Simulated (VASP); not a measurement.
A run of VASP 6.6.1 is set up as follows.

The input INCAR:

```
ALGO     = Fast           # electronic algorithm
DIPOL    = 0.5 0.5 0.500
EDIFF    = 1E-6           # SCF threshold, eV
ENCUT    = 520            # plane-wave cutoff, eV
GGA      = PE             # functional
IDIPOL   = 3            
ISIF     = 2              # what is computed and relaxed
ISMEAR   = 0              # smearing method
LASPH    = T              # aspherical terms in the spheres
LCHARG   = T              # write CHGCAR
LDIPOL   = T            
LELF     = T              # ELF
LREAL    = F              # projectors in reciprocal space
LVACPOTAV= T            
LVHAR    = T            
LWAVE    = F              # write WAVECAR
NELM     = 60             # most SCF steps
PREC     = Accurate       # precision mode
SIGMA    = 0.05           # smearing width, eV
```

The input KPOINTS:

```
k-points
0
Gamma
  11 11 1
```

The input POSCAR:

```
Ag2Pd3
1.0
    2.8140808407      0.0000000000      0.0000000000
   -1.4070404203      2.4370654964      0.0000000000
    0.0000000000      0.0000000000     24.3579816200
Pd Ag
3 2
Direct
    0.6666666700      0.3333333400      0.3079072855
    0.6666666700      0.3333333400      0.5000000000
    0.6666666700      0.3333333400      0.6920927145
    0.0000000000      0.0000000000      0.4039536427
    0.0000000000      0.0000000000      0.5960463573
```

Potentials or basis: VASP PAW PBE potentials, release 64 (Pd, Ag).

Launch:

```bash
$ cat potpaw_PBE.64/Pd/POTCAR potpaw_PBE.64/Ag/POTCAR > POTCAR
$ mpirun -np 1 vasp_std > vasp.out
```

Task: What does it give for the work function of the upper face?

Result: 5.39 eV.

Task: What does it give for the work function of the lower face?

Result: 5.39 eV.

Task: Estimate the band gap on the k mesh.

Result: None (metal or under the smearing width).

Forces on the atoms (eV/Å):
```
Pd   0.000  0.000 -0.017
Pd   0.000  0.000  0.000
Pd   0.000  0.000  0.017
Ag   0.000  0.000 -0.100
Ag   0.000  0.000  0.100
```

Run time: the VASP run behind this took 1.9 min on one MPI rank of AMD EPYC 9R45 (Zen 5). The host was shared with other jobs.
